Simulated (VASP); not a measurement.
# BaCd4Pt2 (P4_2/mnm) in VASP: notebook

The runs below take BaCd4Pt2 through single point, relaxation of cell and atoms, with r2SCAN.

Program: VASP 6.6.1. These are calculated values, not measurements. Logs are shortened: lines on timing, memory, paths and dates and some standing lists are left out, and cuts for length are marked.

### 1 The cell of the first run

The structure is tetragonal, space group P4_2/mnm (No. 136). Conventional cell: a = 8.424 Å, b = 8.424 Å, c = 4.473 Å, α = 90.00°, β = 90.00°, γ = 90.00°. Ba (site symmetry mmm) has 6 Pt at 3.32 to 3.45 Å and 12 Cd at 3.71 to 3.73 Å and 2 Ba at 4.47 Å within 4.5 Å. Within 3.9 Å of Cd (site symmetry m) lie 4 Pt at 2.80 to 3.84 Å and 6 Cd at 3.01 to 3.11 Å and 3 Ba at 3.71 to 3.73 Å. Within 3.9 Å of Pt (site symmetry m2m) lie 8 Cd at 2.80 to 3.84 Å and 3 Ba at 3.32 to 3.45 Å.

### 2 Single point, r2SCAN

POSCAR

```
BaCd4Pt2
1.0
    8.4243585600      0.0000000000      0.0000000000
    0.0000000000      8.4243585600      0.0000000000
    0.0000000000      0.0000000000      4.4734787100
Ba Cd Pt
2 8 4
Direct
    0.0000000000      0.0000000000      0.0000000000
    0.5000000000      0.5000000000      0.5000000000
    0.8421939800      0.4106364300      0.0000000000
    0.0893635700      0.3421939800      0.5000000000
    0.1578060200      0.5893635700      0.0000000000
    0.9106364300      0.6578060200      0.5000000000
    0.3421939800      0.0893635700      0.5000000000
    0.5893635700      0.1578060200      0.0000000000
    0.6578060200      0.9106364300      0.5000000000
    0.4106364300      0.8421939800      0.0000000000
    0.2790038700      0.2790038700      0.0000000000
    0.2209961300      0.7790038700      0.5000000000
    0.7209961300      0.7209961300      0.0000000000
    0.7790038700      0.2209961300      0.5000000000
```

INCAR.step1

```
SYSTEM = BaCd4Pt2
PREC = Accurate
ENCUT = 520
ISMEAR = -1
SIGMA = 0.1
LREAL = .False.
LASPH = .True.
NELM = 80
NBANDS = 91
GGA = PE
ALGO = Normal
EDIFF = 1E-4
LWAVE = .True.
LCHARG = .False.
LUSENCCL = .False.
```

INCAR.step2

```
SYSTEM = BaCd4Pt2
PREC = Accurate
ENCUT = 520
EDIFF = 1E-6
ISMEAR = -1
SIGMA = 0.1
LREAL = .False.
LASPH = .True.
NELM = 80
ALGO = Normal
ISIF = 2
LWAVE = .False.
LCHARG = .True.
METAGGA = R2SCAN
LMIXTAU = .True.
LELF = .True.
LVHAR = .True.
NBANDS = 91
ISTART = 1
LUSENCCL = .False.
```

KPOINTS

```
regular mesh
0
Gamma
  4 4 8
  0 0 0
```

Potentials or basis: VASP PAW PBE potentials, release 64 (Ba_sv, Cd, Pt).

Run with:

```
> cat potpaw_PBE.64/Ba_sv/POTCAR potpaw_PBE.64/Cd/POTCAR potpaw_PBE.64/Pt/POTCAR > POTCAR
> cp INCAR.step1 INCAR
> mpirun -np 1 vasp_std > vasp.out
> cp INCAR.step2 INCAR
> mpirun -np 1 vasp_std > vasp.out
```

OUTCAR:

```text
SYSTEM = BaCd4Pt2
   PREC = Accurate
   ENCUT = 520
   EDIFF = 1E-6
   ISMEAR = -1
   LREAL = .False.
   LASPH = .True.
   NELM = 80
   ISIF = 2
   METAGGA = R2SCAN
   ISTART = 1

 ion  position               nearest neighbor table
   1  0.000  0.000  0.000-  11 3.32  13 3.32  12 3.45  14 3.45  12 3.45  14 3.45   8 3.71  10 3.71
                             3 3.71   5 3.71   9 3.73   6 3.73   4 3.73   6 3.73   7 3.73   9 3.73
   2  0.500  0.500  0.500-  12 3.32  14 3.32  13 3.45  11 3.45  11 3.45  13 3.45   7 3.71   9 3.71
                             4 3.71   6 3.71   3 3.73  10 3.73   3 3.73   5 3.73   8 3.73  10 3.73
   3  0.842  0.411  0.000-  14 2.80  14 2.80  13 2.81   8 3.01   5 3.06   4 3.11   4 3.11   6 3.11
                             6 3.11   1 3.71   2 3.73   2 3.73
   4  0.089  0.342  0.500-  11 2.80  11 2.80  14 2.81   7 3.01   6 3.06   5 3.11   3 3.11   5 3.11
                             3 3.11   2 3.71   1 3.73   1 3.73
   5  0.158  0.589  0.000-  12 2.80  12 2.80  11 2.81  10 3.01   3 3.06   4 3.11   4 3.11   6 3.11
                             6 3.11   1 3.71   2 3.73   2 3.73
   6  0.911  0.658  0.500-  13 2.80  13 2.80  12 2.81   9 3.01   4 3.06   3 3.11   3 3.11   5 3.11
                             5 3.11   2 3.71   1 3.73   1 3.73
   7  0.342  0.089  0.500-  11 2.80  11 2.80  12 2.81   4 3.01   9 3.06  10 3.11   8 3.11  10 3.11
                             8 3.11   2 3.71   1 3.73   1 3.73
   8  0.589  0.158  0.000-  14 2.80  14 2.80  11 2.81   3 3.01  10 3.06   7 3.11   7 3.11   9 3.11
                             9 3.11   1 3.71   2 3.73   2 3.73
   9  0.658  0.911  0.500-  13 2.80  13 2.80  14 2.81   6 3.01   7 3.06  10 3.11   8 3.11  10 3.11
                             8 3.11   2 3.71   1 3.73   1 3.73
  10  0.411  0.842  0.000-  12 2.80  12 2.80  13 2.81   5 3.01   8 3.06   9 3.11   7 3.11   9 3.11
                             7 3.11   1 3.71   2 3.73   2 3.73
  11  0.279  0.279  0.000-   4 2.80   7 2.80   4 2.80   7 2.80   5 2.81   8 2.81   1 3.32   2 3.45
                             2 3.45
  12  0.221  0.779  0.500-   5 2.80  10 2.80   5 2.80  10 2.80   7 2.81   6 2.81   2 3.32   1 3.45
                             1 3.45
  13  0.721  0.721  0.000-   6 2.80   9 2.80   6 2.80   9 2.80   3 2.81  10 2.81   1 3.32   2 3.45
                             2 3.45
  14  0.779  0.221  0.500-   3 2.80   8 2.80   3 2.80   8 2.80   4 2.81   9 2.81   2 3.32   1 3.45
                             1 3.45

  LATTYP: Found a simple tetragonal cell.
 ALAT       =     8.4243585600
 C/A-ratio  =     0.5310171306

  Lattice vectors:

 A1 = (   8.4243585600,   0.0000000000,   0.0000000000)
 A2 = (   0.0000000000,   8.4243585600,   0.0000000000)
 A3 = (   0.0000000000,   0.0000000000,   4.4734787100)

Analysis of symmetry for initial positions (statically):
=====================================================================
 Subroutine PRICEL returns:
 Original cell was already a primitive cell.

 Routine SETGRP: Setting up the symmetry group for a
 simple tetragonal supercell.

 Subroutine GETGRP returns: Found 16 space group operations
 (whereof  8 operations were pure point group operations)
 out of a pool of 16 trial point group operations.

The static configuration has the point symmetry D_2h.
 The point group associated with its full space group is D_4h.

Analysis of symmetry for dynamics (positions and initial velocities):
=====================================================================
 Subroutine PRICEL returns:
 Original cell was already a primitive cell.

 Routine SETGRP: Setting up the symmetry group for a
 simple tetragonal supercell.

 Subroutine GETGRP returns: Found 16 space group operations
 (whereof  8 operations were pure point group operations)
 out of a pool of 16 trial point group operations.

The dynamic configuration has the point symmetry D_2h.
 The point group associated with its full space group is D_4h.

 Subroutine INISYM returns: Found 16 space group operations
 (whereof  8 operations are pure point group operations),
 and found     1 'primitive' translations

----------------------------------------------------------------------------------------

                                     Primitive cell

  volume of cell :     317.4820

  direct lattice vectors                    reciprocal lattice vectors
     8.424358560  0.000000000  0.000000000     0.118703400  0.000000000  0.000000000
     0.000000000  8.424358560  0.000000000     0.000000000  0.118703400  0.000000000
     0.000000000  0.000000000  4.473478710     0.000000000  0.000000000  0.223539680

  length of vectors
     8.424358560  8.424358560  4.473478710     0.118703400  0.118703400  0.223539680

  position of ions in fractional coordinates (direct lattice)
     0.000000000  0.000000000  0.000000000
     0.500000000  0.500000000  0.500000000
     0.842193980  0.410636430  0.000000000
     0.089363570  0.342193980  0.500000000
     0.157806020  0.589363570  0.000000000
     0.910636430  0.657806020  0.500000000
     0.342193980  0.089363570  0.500000000
     0.589363570  0.157806020  0.000000000
     0.657806020  0.910636430  0.500000000
     0.410636430  0.842193980  0.000000000
     0.279003870  0.279003870  0.000000000
     0.220996130  0.779003870  0.500000000
     0.720996130  0.720996130  0.000000000
     0.779003870  0.220996130  0.500000000

  ion indices of the primitive-cell ions
   primitive index   ion index
                 1           1
                 2           2
                 3           3
                 4           4
                 5           5
                 6           6
                 7           7
                 8           8
                 9           9
                10          10
                11          11
                12          12
                13          13
                14          14

----------------------------------------------------------------------------------------

 KPOINTS: regular mesh

Automatic generation of k-mesh.
 Grid dimensions read from file:
 generate k-points for:    4    4    8

 Generating k-lattice:

  Cartesian coordinates                     Fractional coordinates (reciprocal lattice)
     0.029675850  0.000000000  0.000000000     0.250000000  0.000000000  0.000000000
     0.000000000  0.029675850  0.000000000     0.000000000  0.250000000  0.000000000
     0.000000000  0.000000000  0.027942460     0.000000000  0.000000000  0.125000000

  Length of vectors
     0.029675850  0.029675850  0.027942460

  Shift w.r.t. Gamma in fractional coordinates (k-lattice)
     0.000000000  0.000000000  0.000000000

 Subroutine IBZKPT returns following result:
 ===========================================

 Found     30 irreducible k-points:

 Following reciprocal coordinates:
            Coordinates               Weight
  0.000000  0.000000  0.000000      1.000000
  0.250000  0.000000  0.000000      4.000000
  0.500000  0.000000  0.000000      2.000000
  0.250000  0.250000  0.000000      4.000000
  0.500000  0.250000  0.000000      4.000000
  0.500000  0.500000  0.000000      1.000000
[... 16 lines left out ...]
  0.500000  0.250000  0.375000      8.000000
  0.500000  0.500000  0.375000      2.000000
 [... further k-points ...]
   k-points           NKPTS =     30   k-points in BZ     NKDIM =     30   number of bands    NBANDS=     91
   number of dos      NEDOS =    301   number of ions     NIONS =     14
   total plane-waves  NPLWV = 147456
   dimension x,y,z NGX =    64 NGY =   64 NGZ =   36
   dimension x,y,z NGXF=   128 NGYF=  128 NGZF=   72
   ions per type =               2   8   4
   NGX,Y,Z   is equivalent  to a cutoff of  12.63, 12.63, 13.38 a.u.
   NGXF,Y,Z  is equivalent  to a cutoff of  25.26, 25.26, 26.76 a.u.
 SYSTEM =  BaCd4Pt2
   PREC   = accura    normal or accurate (medium, high low for compatibility)
   ISTART =      1    job   : 0-new  1-cont  2-samecut
   ICHARG =      0    charge: 1-file 2-atom 10-const
   ISPIN  =      1    spin polarized calculation?
   LNONCOLLINEAR =      F non collinear calculations
   LSORBIT =      F    spin-orbit coupling
   LASPH  =      T    aspherical Exc in radial PAW
   ENCUT  =  520.0 eV  38.22 Ry    6.18 a.u.  15.66 15.66  8.32*2*pi/ulx,y,z
   NELM   =     80;   NELMIN=  2; NELMDL=  0     # of ELM steps
   EDIFF  = 0.1E-05   stopping-criterion for ELM
   LREAL  =      F    real-space projection
   EDIFFG = 0.1E-04   stopping-criterion for IOM
   NSW    =      0    number of steps for IOM
   IBRION =     -1    ionic relax: 0-MD 1-quasi-New 2-CG
   NFREE  =      0    steps in history (QN), initial steepest desc. (CG)
   ISIF   =      2    stress and relaxation
   ISYM   =      2    0-nonsym 1-usesym 2-fastsym
   POTIM  = 0.5000    time-step for ionic-motion
   TEBEG  =    0.0;   TEEND  =   0.0 temperature during run
   PSTRESS=    0.0 pullay stress
   NELECT =     156.0000    total number of electrons
   NUPDOWN=      -1.0000    fix difference up-down
   EMIN   =  10.00;   EMAX   =-10.00  energy-range for DOS
   EFERMI =   0.00;   METHOD = LEGACY
   ISMEAR =    -1;   SIGMA  =   0.10  broadening in eV -4-tet -1-fermi 0-gaus
   EFERMI_NEDOS =   21; number of points for ismear=-14 and -15
   IALGO  =     38    algorithm
   IMIX   =      4    mixing-type and parameters
     AMIX     =   0.40;   BMIX     =  1.00
     AMIX_MAG =   1.60;   BMIX_MAG =  1.00
  volume/ion in A,a.u.               =      22.68       153.03
  Fermi-wavevector in a.u.,A,eV,Ry     =   1.291844  2.441231 22.706225  1.668860
  Thomas-Fermi vector in A             =   2.423589
   LORBIT       =      0    0 simple, 1 ext, 2 COOP (PROOUT), +10 PAW based schemes
   METAGGA = R2SCAN    functional components
   LHFCALC =     F    Hartree Fock is set to
   AEXX    =    0.0000 exact exchange contribution
   IVDW    =     0    specifies the selected vdW correction
   LEPSILON=     F    determine dielectric tensor
   LRPA    =     F    only Hartree local field effects (RPA)
 non-spin polarized calculation
  energy-cutoff  :      520.00
  volume of cell :      317.48
 maximum number of plane-waves:      8596
 NGX is ok and might be reduce to    64
   NGX = 31   NGY = 31   NGZ = 17

 number of electron     156.0000019 magnetization

 Free energy of the ion-electron system (eV)
  ---------------------------------------------------
  ext. energy  EPLUGINS =         0.00000000
  ---------------------------------------------------
  free energy    TOTEN  =      -427.05895694 eV

  energy without entropy =     -426.89442114  energy(sigma->0) =     -426.97668904

 E-fermi :   4.1503     XC(G=0): -11.6102

 val. band max:        4.1185138140   @ k =   0.0000   0.0000   0.2500
 cond. band min:       4.1542217622   @ k =   0.5000   0.0000   0.3750
 fundamental gap:      0.0357079483
 Fermi energy:         4.1503044174

 k-point     1 :       0.0000    0.0000    0.0000
  band No.  band energies     occupation
      1     -24.6088      2.00000
      2     -24.6062      2.00000
      3      -9.5935      2.00000
      4      -9.5935      2.00000
      5      -9.5082      2.00000
      6      -9.5082      2.00000
[... 2221 lines left out ...]
     89       6.9010      0.00000
     90       6.9010      0.00000

 [... further k-points ...]

 [bands above 90 left out]

------------------------ aborting loop because EDIFF is reached ----------------------------------------

  FORCE on cell =-STRESS in cart. coord.  units (eV):
  Direction    XX          YY          ZZ          XY          YZ          ZX
  --------------------------------------------------------------------------------------
  -------------------------------------------------------------------------------------
  Total        1.6571202      1.6571202      1.4245846      0.0000000      0.0000000      0.0000000
  in kB        8.3626812      8.3626812      7.1891867      0.0000000      0.0000000      0.0000000
  external PRESSURE =       7.9715164 kB  Pullay stress =       0.0000000 kB

 VOLUME and BASIS-vectors are now :
 -----------------------------------------------------------------------------
  energy-cutoff  :      520.00
  volume of cell :      317.48
      direct lattice vectors                 reciprocal lattice vectors
     8.424358560  0.000000000  0.000000000     0.118703400  0.000000000  0.000000000
     0.000000000  8.424358560  0.000000000     0.000000000  0.118703400  0.000000000
     0.000000000  0.000000000  4.473478710     0.000000000  0.000000000  0.223539680

 POSITION                                       TOTAL-FORCE (eV/Angst)
 -----------------------------------------------------------------------------------
      0.00000      0.00000      0.00000         0.000000      0.000000     -0.000000
      4.21218      4.21218      2.23674         0.000000      0.000000     -0.000000
      7.09494      3.45935      0.00000         0.003839      0.007654     -0.000000
      0.75283      2.88276      2.23674        -0.007654      0.003839      0.000000
      1.32941      4.96501      0.00000        -0.003839     -0.007654      0.000000
      7.67153      5.54159      2.23674         0.007654     -0.003839     -0.000000
      2.88276      0.75283      2.23674         0.003839     -0.007654     -0.000000
      4.96501      1.32941      0.00000        -0.007654     -0.003839      0.000000
      5.54159      7.67153      2.23674        -0.003839      0.007654     -0.000000
      3.45935      7.09494      0.00000         0.007654      0.003839     -0.000000
      2.35043      2.35043      0.00000         0.014207      0.014207      0.000000
      1.86175      6.56261      2.23674        -0.014207      0.014207     -0.000000
      6.07393      6.07393      0.00000        -0.014207     -0.014207     -0.000000
      6.56261      1.86175      2.23674         0.014207     -0.014207     -0.000000
 -----------------------------------------------------------------------------------
    total drift:                                0.000000      0.000000      0.000000

  FREE ENERGIE OF THE ION-ELECTRON SYSTEM (eV)
  ---------------------------------------------------
  free  energy   TOTEN  =      -427.0589569434 eV

  energy  without entropy=     -426.8944211375  energy(sigma->0) =     -426.97668904
```

It took 11 min on 1 × NVIDIA H100 80GB with 1 thread of AMD EPYC 7R13 (Zen 3), shared host; peak memory 1.9 GiB.

What came out:

```yaml
Free_energy: -427.0590 eV
Pressure: 0.8 GPa
Largest_force: 0.020 eV/Å
Band_gap_on_the_k_mesh: zero (bands 78 and 79 overlap by 1.60 eV)
```

Forces in eV/Å, atoms in the order of the input:
```
Ba   0.000  0.000  0.000
Ba   0.000  0.000  0.000
Cd   0.004  0.008  0.000
Cd  -0.008  0.004  0.000
Cd  -0.004 -0.008  0.000
Cd   0.008 -0.004  0.000
Cd   0.004 -0.008  0.000
Cd  -0.008 -0.004  0.000
Cd  -0.004  0.008  0.000
Cd   0.008  0.004  0.000
Pt   0.014  0.014  0.000
Pt  -0.014  0.014  0.000
Pt  -0.014 -0.014  0.000
Pt   0.014 -0.014  0.000
```

Stress tensor (GPa, compression positive):
```
0.84 0.00 0.00
0.00 0.84 0.00
0.00 0.00 0.72
```

Caveat: the PAW data sets were made with another functional, which shifts forces and pressure a little; spin-orbit coupling is left out, which moves the levels of the heavy elements.

### 3 Single point, r2SCAN

This run uses another cell than the first one, of 23.13 Å³/atom.

POSCAR

```
BaCd4Pt2
1.0
    8.4801506400      0.0000000000      0.0000000000
    0.0000000000      8.4801506400      0.0000000000
    0.0000000000      0.0000000000      4.5031052600
Ba Cd Pt
2 8 4
Direct
    0.0000000000      0.0000000000      0.0000000000
    0.5000000000      0.5000000000      0.5000000000
    0.8409367125      0.4110854897      0.0000000000
    0.0889145103      0.3409367125      0.5000000000
    0.1590632875      0.5889145103      0.0000000000
    0.9110854897      0.6590632875      0.5000000000
    0.3409367125      0.0889145103      0.5000000000
    0.5889145103      0.1590632875      0.0000000000
    0.6590632875      0.9110854897      0.5000000000
    0.4110854897      0.8409367125      0.0000000000
    0.2788149907      0.2788149907      0.0000000000
    0.2211850093      0.7788149907      0.5000000000
    0.7211850093      0.7211850093      0.0000000000
    0.7788149907      0.2211850093      0.5000000000
```

INCAR.step1

```
  PREC = Accurate
  ENCUT = 520
  ISMEAR = -1
  SIGMA = 0.1
  LREAL = False
  LASPH = True
  NELM = 80
  NBANDS = 91
  GGA = PE
  ALGO = Normal
  EDIFF = 1E-4
  LWAVE = True
  LCHARG = False
  LUSENCCL = False
```

INCAR.step2

```
  PREC = Accurate
  ENCUT = 520
  EDIFF = 1E-6
  ISMEAR = -1
  SIGMA = 0.1
  LREAL = False
  LASPH = True
  NELM = 80
  ALGO = Normal
  ISIF = 2
  LWAVE = False
  LCHARG = True
  METAGGA = R2SCAN
  LMIXTAU = True
  LELF = True
  LVHAR = True
  NBANDS = 91
  ISTART = 1
  LUSENCCL = False
```

KPOINTS

```
regular mesh
0
Gamma
  4 4 8
```

Potentials or basis: VASP PAW PBE potentials, release 64 (Ba_sv, Cd, Pt).

Run with:

```
> cat potpaw_PBE.64/Ba_sv/POTCAR potpaw_PBE.64/Cd/POTCAR potpaw_PBE.64/Pt/POTCAR > POTCAR
> cp INCAR.step1 INCAR
> mpirun -np 1 vasp_std > vasp.out
> cp INCAR.step2 INCAR
> mpirun -np 1 vasp_std > vasp.out
```

Run time: 10 min. Hardware: 1 × NVIDIA H100 80GB with 1 thread of AMD EPYC 7R13 (Zen 3), shared host; peak memory 1.9 GiB.

The run converged. Its results:

| Item | Value |
| --- | --- |
| Free energy | -427.0601 eV |
| Pressure | -0.7 GPa |
| Largest force | 0.013 eV/Å |
| Band gap on the k mesh | zero (bands 78 and 79 overlap by 1.55 eV) |

Forces on the atoms (eV/Å):
```
Ba   0.000  0.000  0.000
Ba   0.000  0.000  0.000
Cd   0.012  0.005  0.000
Cd  -0.005  0.012  0.000
Cd  -0.012 -0.005  0.000
Cd   0.005 -0.012  0.000
Cd   0.012 -0.005  0.000
Cd  -0.005 -0.012  0.000
Cd  -0.012  0.005  0.000
Cd   0.005  0.012  0.000
Pt   0.009  0.009  0.000
Pt  -0.009  0.009  0.000
Pt  -0.009 -0.009  0.000
Pt   0.009 -0.009  0.000
```

Stress tensor (GPa, compression positive):
```
-0.61  0.00  0.00
 0.00 -0.61  0.00
 0.00  0.00 -0.95
```

Levels at points of the mesh, in eV from the Fermi level:
| k point | band 76 | band 77 | band 78 | band 79 | band 80 | band 81 |
| --- | --- | --- | --- | --- | --- | --- |
| (0.00, 0.00, 0.00) | -1.55 | -0.12 | 0.46 | 1.28 | 1.80 | 1.80 |
| (0.50, 0.00, 0.00) | -0.20 | 0.46 | 0.46 | 1.09 | 1.09 | 1.40 |
| (0.50, 0.50, 0.00) | -1.09 | 0.08 | 0.08 | 0.94 | 0.94 | 1.20 |
| (0.00, 0.00, 0.50) | -1.66 | -1.64 | -1.64 | -0.33 | -0.33 | 0.55 |
| (0.50, 0.00, 0.50) | -2.11 | -0.97 | -0.97 | -0.74 | -0.74 | 0.61 |
| (0.50, 0.50, 0.50) | -2.09 | -0.44 | -0.44 | -0.07 | -0.07 | 0.65 |

Caveat: the PAW data sets were made with another functional, which shifts forces and pressure a little; spin-orbit coupling is left out, which moves the levels of the heavy elements.

[end of part 1 of 2]

The gap in the log of VASP goes by the Fermi energy; the results here count the filled bands.